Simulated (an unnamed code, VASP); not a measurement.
**Cross-check of Al34Ga20O81 (amorphous 37Ga2O3-63Al2O3 (mol %)) between VASP and the unnamed code**

Wanted: the spread between two codes on one cell, functional and k mesh. Of the first pair: The structure shown is the start of the unnamed-code relaxation below; VASP solves that cell, so the two are compared at the walk's first step.

Calculated with the unnamed code; plane waves, with VASP 6.6.1 beside it; PBE.

**1. Set-up**

The cell holds 135 atoms: 20 Ga, 34 Al and 81 O. Cell: a = 11.345 Å, b = 11.636 Å, c = 11.236 Å, α = 90.5°, β = 90.8°, γ = 91.3°. As first built, before any earlier steps moved the atoms or strained the cell (in the runner's words): 135 atoms (20 Fe, 34 Al, 81 O) placed at random at 3.55 g/cm^3, melted at 5000 K for 10 ps at fixed volume with the Morse and Coulomb pair potential with partial charges (Pedone, Malavasi, Menziani, Cormack and Segre, J. Phys. Chem. B 110, 11780 (2006)). Quenched from 5000 K to 300 K at 50 K/ps and fixed volume, held 10 ps at zero pressure, then minimised at fixed cell. Then Fe was replaced by Ga and the cell scaled by 1.006 (the potential has no terms for the new elements, so the cell is a start for a DFT relaxation).

**2. The unnamed code: relaxation, PBE**

The unnamed code runs on its PAW soft_1 files.

The two programs are compared at the cell with which this relaxation starts, whose forces are those of its first step.

input.yaml reads:

```yaml
crystal:
  lattice:
    - [11.34451, -0.12588, -0.07428]
    - [-0.12588, 11.63533, -0.05303]
    - [-0.07428, -0.05303, 11.23561]
  atoms:
    - { symbol: Ga, position: [0.68021, 0.83479, 0.45354] }
    - { symbol: Ga, position: [0.24809, 0.6375, 0.34681] }
    - { symbol: Ga, position: [0.31527, 0.20717, 0.38412] }
    - { symbol: Ga, position: [0.58083, 0.62081, 0.82268] }
    - { symbol: Ga, position: [0.09809, 0.40494, 0.69892] }
    - { symbol: Ga, position: [0.85645, 0.40468, 0.84763] }
    - { symbol: Ga, position: [0.2269, 0.77227, 0.12696] }
    - { symbol: Ga, position: [0.52546, 0.90638, 0.7697] }
    - { symbol: Ga, position: [0.75709, 0.52153, 0.3295] }
    - { symbol: Ga, position: [0.45425, 0.58634, 0.08491] }
    - { symbol: Ga, position: [0.14676, 0.46605, 0.16148] }
    - { symbol: Ga, position: [0.38379, 0.78069, 0.52649] }
    - { symbol: Ga, position: [0.38516, 0.5205, 0.64455] }
    - { symbol: Ga, position: [0.86305, 0.13241, 0.00267] }
    - { symbol: Ga, position: [0.43239, 0.88264, 0.01186] }
    - { symbol: Ga, position: [0.95927, 0.64895, 0.20592] }
    - { symbol: Ga, position: [0.87665, 0.70784, 0.74051] }
    - { symbol: Ga, position: [0.717, 0.93335, 0.95465] }
    - { symbol: Ga, position: [0.31967, 0.43165, 0.88811] }
    - { symbol: Ga, position: [0.32256, 0.20976, 0.13409] }
    - { symbol: Al, position: [0.9514, 0.82486, 0.00706] }
    - { symbol: Al, position: [0.14639, 0.88535, 0.47726] }
    - { symbol: Al, position: [0.84852, 0.38458, 0.13395] }
    - { symbol: Al, position: [0.07928, 0.58583, 0.91792] }
    - { symbol: Al, position: [0.3276, 0.72007, 0.84415] }
    - { symbol: Al, position: [0.43468, 0.29764, 0.59564] }
    - { symbol: Al, position: [0.17788, 0.99908, 0.01805] }
    - { symbol: Al, position: [0.73511, 0.01898, 0.6543] }
    - { symbol: Al, position: [0.01221, 0.94968, 0.23951] }
    - { symbol: Al, position: [0.67558, 0.60225, 0.55649] }
[... 99 atom lines left out ...]
    - { symbol: O, position: [0.95875, 0.66227, 0.99431] }
    - { symbol: O, position: [0.3054, 0.88084, 0.8668] }
    - { symbol: O, position: [0.80311, 0.36631, 0.28658] }
    - { symbol: O, position: [0.20045, 0.26844, 0.49056] }
    - { symbol: O, position: [0.90301, 0.62149, 0.36845] }
    - { symbol: O, position: [0.59203, 0.2902, 0.61014] }
kpoints:
  mp_grid: { grid: [1, 1, 1] }
hamiltonian:
  xc: pbe
  pseudopotentials: { kind: paw, paw: { folder: soft_1 } }
scf:
  occupations: { method: fixed }
output:
  forces: true
  eigenvalues: true
  stress: true
relax:
  f_tol: 0.05
  max_steps: 70
```

On the command line:

```console
dft run input.yaml --threads 4 --pin off --max-ram 8192MiB --backend cpu --events-out ev --progress --plain --runs-dir out
```

Numbers of over 12 decimals in the logs are rounded to 6 here.

Output:

```text
Warning: output.stress: scf.convergence.dr2_threshold = 1e-7 eV (the SCF's general default) is looser than the 1.08e-8 eV advised for a printed stress (1e-10 eV for each atom of the cell: 135, of which 108 are counted). What an SCF threshold leaves in a stress goes as its square root, and in the free energy as the threshold itself, and one threshold admits the most on a small cell: [figures from the program's tests c [...]
Engine: dft, aarch64-unknown-linux-gnu
Pseudopotentials: kind: paw
Pseudopotential: Ga, paw, valence charge 13, recommended cutoff 420 eV (normal), soft_1/Ga.paw
Pseudopotential: Al, paw, valence charge 3, recommended cutoff 420 eV (normal), soft_1/Al.paw
Pseudopotential: O, paw, valence charge 6, recommended cutoff 420 eV (normal), soft_1/O.paw
Functional definition: PBE
  parameter kappa = 0.804
  parameter beta = 0.066725
  exchange = pbe_x(kappa = kappa, mu = beta*pi^2/3)
  correlation = pbe_c(beta = beta)
Crystal: 135 atoms, lattice volume = 1482.793 Å³
Basis set: ecut = 420 eV, 28973 PW (Γ), exchange–correlation on 160×160×160 points (8 copies of the dense FFT grid, shifted against one another)
Bands: 559, of which v1, the nominal top of the filled ones, is band 424 counted from 1 (423 counted from 0)
Symmetry: 1 space group operations
Space group: P1 (ITA 1), of the structure as read, at distance tolerance 1.1e-4 Å
k-points: 1
Non-local potential: Ga, projectors of the file, l = 0: 2, l = 1: 2, l = 2: 3, l = 3: 1
Non-local potential: Al, projectors of the file, l = 0: 2, l = 1: 2, l = 2: 1
Non-local potential: O, projectors of the file, l = 0: 2, l = 1: 2, l = 2: 1
PAW form: soft (Blöchl's): semilocal exchange-correlation on the pseudo side does not see the compensation charge
PAW one-centre angular grid: Ga, 590 points (default); XC on 64 Gauss nodes
PAW one-centre angular grid: Al, 110 points (default); XC on 64 Gauss nodes
PAW one-centre angular grid: O, 110 points (default); XC on 64 Gauss nodes
Initial density: superposition of atomic densities (chi_scale 0.1, normalization cell, long waves 23 % of neutral atoms (reshape's long-wave potential 1.23 eV rms, cloud 1.88 Å wide))
Initial wavefunctions: pseudopotential atomic-orbital guess
Functional: x = pbe(κ = 0.804, μ = 0.219515), c = pbe(β = 0.066725)
SCF iter   1: F=—  HF=-140077.066752 eV  |F-HF|=—  |Δ(HF+E_count)|=         —  Δρ=1.21e-1  dr2=1.73e2  ethr=3.10e-3  ⟨swp⟩=4.0  Hψ=1743  notcnv=0  defer=131
preconditioner: auto → Resta (q_TF=auto, 2.486 Å⁻¹)  ε∞=3.5  [insulator: Δε(μ)=1.623 eV  Ē_g=17.861 eV  n_scr=386 (ndim 8)  ℏωp=28.1 eV  f_vac=0.002  ε∞_Penn≈3.5]
SCF iter   2: F=—  HF=-140030.144372 eV  |F-HF|=—  |Δ(HF+E_count)|=    4.69e1  Δρ=4.90e-2  dr2=2.48e1  ethr=3.10e-3  ⟨swp⟩=2.0  Hψ=1071  notcnv=0  defer=131
SCF iter   3: F=—  HF=-140022.334175 eV  |F-HF|=—  |Δ(HF+E_count)|=    7.81e0  Δρ=1.85e-2  dr2=5.01e0  ethr=2.92e-3  ⟨swp⟩=4.0  Hψ=778  notcnv=0  defer=131
SCF iter   4: F=—  HF=-140021.407179 eV  |F-HF|=—  |Δ(HF+E_count)|=   9.27e-1  Δρ=4.99e-3  dr2=2.50e-1  ethr=5.91e-4  ⟨swp⟩=2.0  Hψ=992  notcnv=0  defer=133
SCF iter   5: F=—  HF=-140021.597526 eV  |F-HF|=—  |Δ(HF+E_count)|=   1.90e-1  Δρ=4.45e-3  dr2=2.22e-1  ethr=2.95e-5  ⟨swp⟩=3.0  Hψ=857  notcnv=0  defer=133
SCF iter   6: F=—  HF=-140021.567414 eV  |F-HF|=—  |Δ(HF+E_count)|=   3.01e-2  Δρ=6.14e-4  dr2=5.71e-3  ethr=2.62e-5  ⟨swp⟩=2.0  Hψ=840  notcnv=0  defer=133
SCF iter   7: F=—  HF=-140021.569376 eV  |F-HF|=—  |Δ(HF+E_count)|=   1.96e-3  Δρ=4.41e-4  dr2=2.50e-3  ethr=6.73e-7  ⟨swp⟩=2.0  Hψ=973  notcnv=0  defer=133
SCF iter   8: F=—  HF=-140021.570091 eV  |F-HF|=—  |Δ(HF+E_count)|=   7.15e-4  Δρ=1.35e-4  dr2=2.97e-4  ethr=2.94e-7  ⟨swp⟩=2.0  Hψ=836  notcnv=0  defer=133
SCF iter   9: F=—  HF=-140021.570302 eV  |F-HF|=—  |Δ(HF+E_count)|=   2.11e-4  Δρ=8.95e-5  dr2=1.01e-4  ethr=3.50e-8  ⟨swp⟩=2.0  Hψ=853  notcnv=0  defer=133
[...]
- { symbol: Al, position: [0.011944, 0.951451, 0.242577] }
    - { symbol: Al, position: [0.677905, 0.602435, 0.557891] }
    - { symbol: Al, position: [0.511494, 0.633875, 0.321153] }
    - { symbol: Al, position: [0.932339, 0.989199, 0.487825] }
    - { symbol: Al, position: [0.611716, 0.243083, 0.208149] }
    - { symbol: Al, position: [0.643125, 0.211731, 0.481166] }
    - { symbol: Al, position: [0.855173, 0.197573, 0.316389] }
    - { symbol: Al, position: [0.166954, 0.667625, 0.650820] }
    - { symbol: Al, position: [0.099670, 0.366436, 0.414526] }
    - { symbol: Al, position: [0.788806, 0.616851, 0.995828] }
    - { symbol: Al, position: [0.900366, 0.191440, 0.733443] }
    - { symbol: Al, position: [0.550009, 0.131506, 0.974610] }
    - { symbol: Al, position: [0.935227, 0.703146, 0.501170] }
    - { symbol: Al, position: [0.465657, 0.409526, 0.341818] }
    - { symbol: Al, position: [0.148490, 0.157037, 0.591251] }
    - { symbol: Al, position: [0.277159, 0.962105, 0.733536] }
    - { symbol: Al, position: [0.310338, 0.942921, 0.289619] }
    - { symbol: Al, position: [0.591829, 0.392480, 0.966660] }
    - { symbol: Al, position: [0.607860, 0.989922, 0.243925] }
    - { symbol: Al, position: [0.059322, 0.207032, 0.185420] }
    - { symbol: Al, position: [0.187533, 0.178503, 0.848181] }
    - { symbol: Al, position: [0.467864, 0.00755, 0.507151] }
    - { symbol: Al, position: [0.025750, 0.947274, 0.761546] }
    - { symbol: Al, position: [0.687100, 0.771355, 0.162070] }
    - { symbol: Al, position: [0.645952, 0.270867, 0.756768] }
    - { symbol: Al, position: [0.854928, 0.370499, 0.539163] }
    - { symbol: O, position: [0.902429, 0.228970, 0.135643] }
    - { symbol: O, position: [0.00312015, 0.482895, 0.814565] }
    - { symbol: O, position: [0.641260, 0.678195, 0.423189] }
    - { symbol: O, position: [0.757224, 0.482531, 0.505996] }
    - { symbol: O, position: [0.848143, 0.334737, 0.690129] }
    - { symbol: O, position: [0.068805, 0.060563, 0.135387] }
    - { symbol: O, position: [0.312748, 0.921826, 0.470004] }
    - { symbol: O, position: [0.327892, 0.716652, 0.667264] }
    - { symbol: O, position: [0.405818, 0.162338, 0.514689] }
    - { symbol: O, position: [0.100376, 0.040379, 0.872220] }
    - { symbol: O, position: [0.436079, 0.423679, 0.011576] }
    - { symbol: O, position: [0.364724, 0.310986, 0.270081] }
    - { symbol: O, position: [0.317695, 0.781127, 0.265877] }
    - { symbol: O, position: [0.570621, 0.279417, 0.357817] }
    - { symbol: O, position: [0.944603, 0.832063, 0.827254] }
    - { symbol: O, position: [0.176265, 0.721779440424, 0.486820] }
    - { symbol: O, position: [0.085243, 0.041381, 0.511714] }
    - { symbol: O, position: [0.146098, 0.892249, 0.669973] }
    - { symbol: O, position: [0.833321, 0.465716, 0.998756] }
    - { symbol: O, position: [0.755955, 0.782966, 0.014052] }
    - { symbol: O, position: [0.535593, 0.858898, 0.528794] }
    - { symbol: O, position: [0.388315, 0.569007, 0.825757] }
    - { symbol: O, position: [0.917040, 0.044788, 0.334700] }
    - { symbol: O, position: [0.608043, 0.563561, 0.979958] }
[...]
- { symbol: O, position: [0.261932, 0.138624, 0.988641] }
    - { symbol: O, position: [0.701085, 0.124403, 0.256856] }
    - { symbol: O, position: [0.959716, 0.664442, 0.991131] }
    - { symbol: O, position: [0.310200, 0.877087, 0.861153] }
    - { symbol: O, position: [0.803282, 0.368439, 0.284546] }
    - { symbol: O, position: [0.197935, 0.265012, 0.488023] }
    - { symbol: O, position: [0.901812, 0.624129, 0.368686] }
    - { symbol: O, position: [0.592939, 0.289581, 0.609677] }
```

Wall time 5.2 min (4 threads of Arm Neoverse V1, shared host); peak memory 2.4 GiB.

The column dr2 measures how far the density is from self-consistency, as an energy; F and HF (Harris–Foulkes) agree once it is small.

**3. VASP: single point, PBE, start cell, pair 1**

The same cell, functional and mesh now go to VASP, with its own data sets.

Lines of VASP's logs that name or quote its potential files are left out.

INCAR reads:

```
SYSTEM = Al34Ga20O81
PREC = Accurate
ENCUT = 520
EDIFF = 1E-06
NELM = 120
ISMEAR = 0
SIGMA = 0.01
LREAL = Auto
ALGO = Normal
GGA = PE
NBANDS = 518
LORBIT = 11
LWAVE = .FALSE.
LCHARG = .FALSE.
ISIF = 2
LASPH = .TRUE.
GGA_COMPAT = .FALSE.
EFERMI = MIDGAP
```

POSCAR reads:

```
Al34Ga20O81
1.0
   11.3445100000     -0.1258800000     -0.0742800000
   -0.1258800000     11.6353300000     -0.0530300000
   -0.0742800000     -0.0530300000     11.2356100000
Ga Al O
20 34 81
Direct
    0.6802120586      0.8347916479      0.4535396968
    0.2480856029      0.6374997881      0.3468111133
    0.3152723648      0.2071669891      0.3841183965
    0.5808321439      0.6208110689      0.8226759226
    0.0980905670      0.4049400589      0.6989171161
    0.8564497757      0.4046778124      0.8476332975
    0.2268977620      0.7722681472      0.1269630528
    0.5254584894      0.9063827266      0.7697042290
    0.7570908937      0.5215301842      0.3294964365
    0.4542475598      0.5863420765      0.0849117430
    0.1467635850      0.4660493374      0.1614791004
    0.3837875090      0.7806938697      0.5264874744
    0.3851640527      0.5204979090      0.6445499612
    0.8630488950      0.1324141496      0.0026726804
    0.4323930212      0.8826357678      0.0118573294
    0.9592733451      0.6489522357      0.2059228436
    0.8766537719      0.7078374480      0.7405075881
    0.7169989587      0.9333539161      0.9546481625
    0.3196705075      0.4316539792      0.8881080543
    0.3225581943      0.2097589341      0.1340900173
    0.9513992157      0.8248615615      0.0070590153
    0.1463878835      0.8853497479      0.4772614739
    0.8485215157      0.3845800090      0.1339511122
    0.0792830620      0.5858327424      0.9179168604
    0.3275985659      0.7200658067      0.8441481247
    0.4346781509      0.2976369421      0.5956393627
    0.1778838527      0.9990820348      0.0180492677
    0.7351124222      0.0189795433      0.6542956400
    0.0122117823      0.9496798600      0.2395124621
    0.6755820340      0.6022478951      0.5564913200
[... 99 atom lines left out ...]
    0.9587477509      0.6622687299      0.9943061297
    0.3053958550      0.8808439029      0.8667972595
    0.8031107242      0.3663061398      0.2865781457
    0.2004519787      0.2684364961      0.4905585687
    0.9030095706      0.6214872821      0.3684475539
    0.5920265797      0.2902006121      0.6101373288
```

KPOINTS reads:

```
Automatic mesh
0
Gamma
1 1 1
0 0 0
```

The projector-augmented-wave data sets are Ga_d, Al and O (PBE family, release 64).

On the command line:

```console
export OMP_NUM_THREADS=3
mpirun -np 1 vasp_gam
```

Output:

```text
[banner, memory and clock lines left out]
running    1 mpi-ranks, on    1 nodes
[...]
Offloading initialized ...    1 GPUs detected
[...]
LDA part: xc-table for (Slater+PW92), standard interpolation
 POSCAR, INCAR and KPOINTS ok, starting setup
[...]
entering main loop
       N       E                     dE             d eps       ncg     rms          rms(c)
DAV:   1     0.216266998088E+05    0.21627E+05   -0.31932E+05  1036   0.256E+03
DAV:   2     0.505736398031E+04   -0.16569E+05   -0.15576E+05  1036   0.799E+02
DAV:   3    -0.326445722198E+03   -0.53838E+04   -0.50078E+04  1460   0.340E+02
DAV:   4    -0.101607705607E+04   -0.68963E+03   -0.67867E+03  1512   0.132E+02
[...]
DAV:  17    -0.912993745073E+03   -0.84790E-05   -0.11502E-04  1224   0.381E-02    0.663E-03
DAV:  18    -0.912993746279E+03   -0.12053E-05   -0.27694E-05  1224   0.228E-02    0.442E-03
DAV:  19    -0.912993746010E+03    0.26881E-06   -0.53149E-06   904   0.203E-02
   1 F= -.91299375E+03 E0= -.91299375E+03  d E =0.000000E+00
```

OUTCAR, selected parts (step 3):

```text
  Total      -44.3093380    -45.4361011    -45.9891762     -1.8766581     -0.3334654      0.7110920
  in kB      -47.8768221    -49.0943044    -49.6919093     -2.0277537     -0.3603138      0.7683442
  external PRESSURE =     -48.8876786 kB  Pullay stress =       0.0000000 kB

 POSITION                                       TOTAL-FORCE (eV/Angst)
[...]
9.31990      5.25200     11.14110        -0.027087      0.000371      0.011510
      8.48850      8.98350      0.05720        -0.021848     -0.021379      0.169571
      5.93500      9.87750      5.89050        -0.051080      0.083988     -0.098220
      4.30530      6.55360      9.22380        -0.076027      0.039106     -0.024357
     10.38620      0.39040      3.65300         0.095434     -0.040177      0.092539
      6.74130      6.42720     10.96270        -0.005747     -0.049727     -0.139759
      7.82590     10.03360      3.17180        -0.209424     -0.013864     -0.065892
      6.20490      6.70080      7.31840         0.153275      0.038860      0.003820
      8.77270     10.79970      5.81760         0.006179      0.089747      0.064698
     -0.08660      7.69000      7.13550        -0.023085      0.151979     -0.123747
      3.06470      1.16000      2.95690         0.138914      0.086785      0.097963
      1.52380     10.57390      3.44660        -0.067460      0.077180      0.078795
      7.86710      0.98220     11.09570        -0.044072     -0.067860     -0.044443
      5.27960     11.47490      3.64010         0.049701     -0.037634     -0.004053
[...]
-----------------------------------------------------------------------------------
    total drift:                                0.007003      0.004302      0.052754

  FREE ENERGIE OF THE ION-ELECTRON SYSTEM (eV)
  ---------------------------------------------------
  free  energy   TOTEN  =      -912.9937460097 eV

  energy  without entropy=     -912.9937460097  energy(sigma->0) =     -912.99374601

[... 3 further parts left out ...]
[key lines of the parts left out:]
E-fermi :   5.1750
```

The run ends at a pressure of -4.89 GPa, with forces up to 0.28 eV/Å.

(Part 1 of 2 ends here.)

[Lines on the potential files, build, host, timing and source positions are cut from VASP's logs without a mark.]

[Logs are printed without paths, hosts, clocks, repeated set-up lines and the standing remarks that a program may print on its own settings, such as how far it seeks lower states.]

[Hosts, paths, dates, database ids (printed as entryN), source tags and the programs' standing remarks are cut or masked in the printed files.]

[VASP runs that did not converge can be left out without a line of their own.]
